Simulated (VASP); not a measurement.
Set up this calculation in VASP 6.6.1, as the native input.

- Task: single point
- Functional: PBE
- Potentials or basis: VASP PAW PBE potentials, release 64 (Sc_sv, C, B)
- Cutoff: 520 eV
- k mesh: 11 × 11 × 11
- Occupations: fermi-dirac, width 0.05 eV
- Spin: no spin polarisation
- Further INCAR settings: ALGO = Normal; EDIFF = 1e-07; NBANDS = 24

The structure of Sc2BC2 lies in POSCAR:

```
Sc2BC2
1.0
   -1.6629500000      1.6629500000      5.3370500000
    1.6629500000     -1.6629500000      5.3370500000
    1.6629500000      1.6629500000     -5.3370500000
Sc C B
2 2 1
Direct
    0.6556910000      0.6525130000      0.0099490000
    0.3527120000      0.3522790000      0.0173530000
    0.8454700000      0.8695080000     -0.0023060000
    0.1453860000      0.1519840000      0.0187420000
    0.0115850000     -0.0072950000      0.0024170000
```

The cell isn't the ideal one: atoms moved at random, drawn with an rms of 0.05 Å.

These files were run (other wordings do the same):

INCAR

```
PREC = Accurate ; ENCUT = 520
EDIFF = 1E-7 ; ISMEAR = -1
SIGMA = 0.05 ; LREAL = F
LASPH = T ; NELM = 80
ALGO = Normal ; ISIF = 2
LWAVE = F ; LCHARG = F
GGA = PE ; NBANDS = 24
```

KPOINTS

```
Automatic mesh
0
Gamma
  11 11 11
```

Potentials or basis: VASP PAW PBE potentials, release 64 (Sc_sv, C, B).

Launch:

```bash
$ cat potpaw_PBE.64/Sc_sv/POTCAR potpaw_PBE.64/C/POTCAR potpaw_PBE.64/B/POTCAR > POTCAR
$ mpirun -np 1 vasp_std > vasp.out
```

Results of the run:

The pressure is 1.1 GPa. The largest force is 1.209 eV/Å and the band gap on the k mesh is none (metal or under the smearing width).

Run time: 33 min on 1 thread of AMD EPYC 9R45 96-Core Processor (Zen 5), with other jobs on the host, peak memory 0.98 GiB.
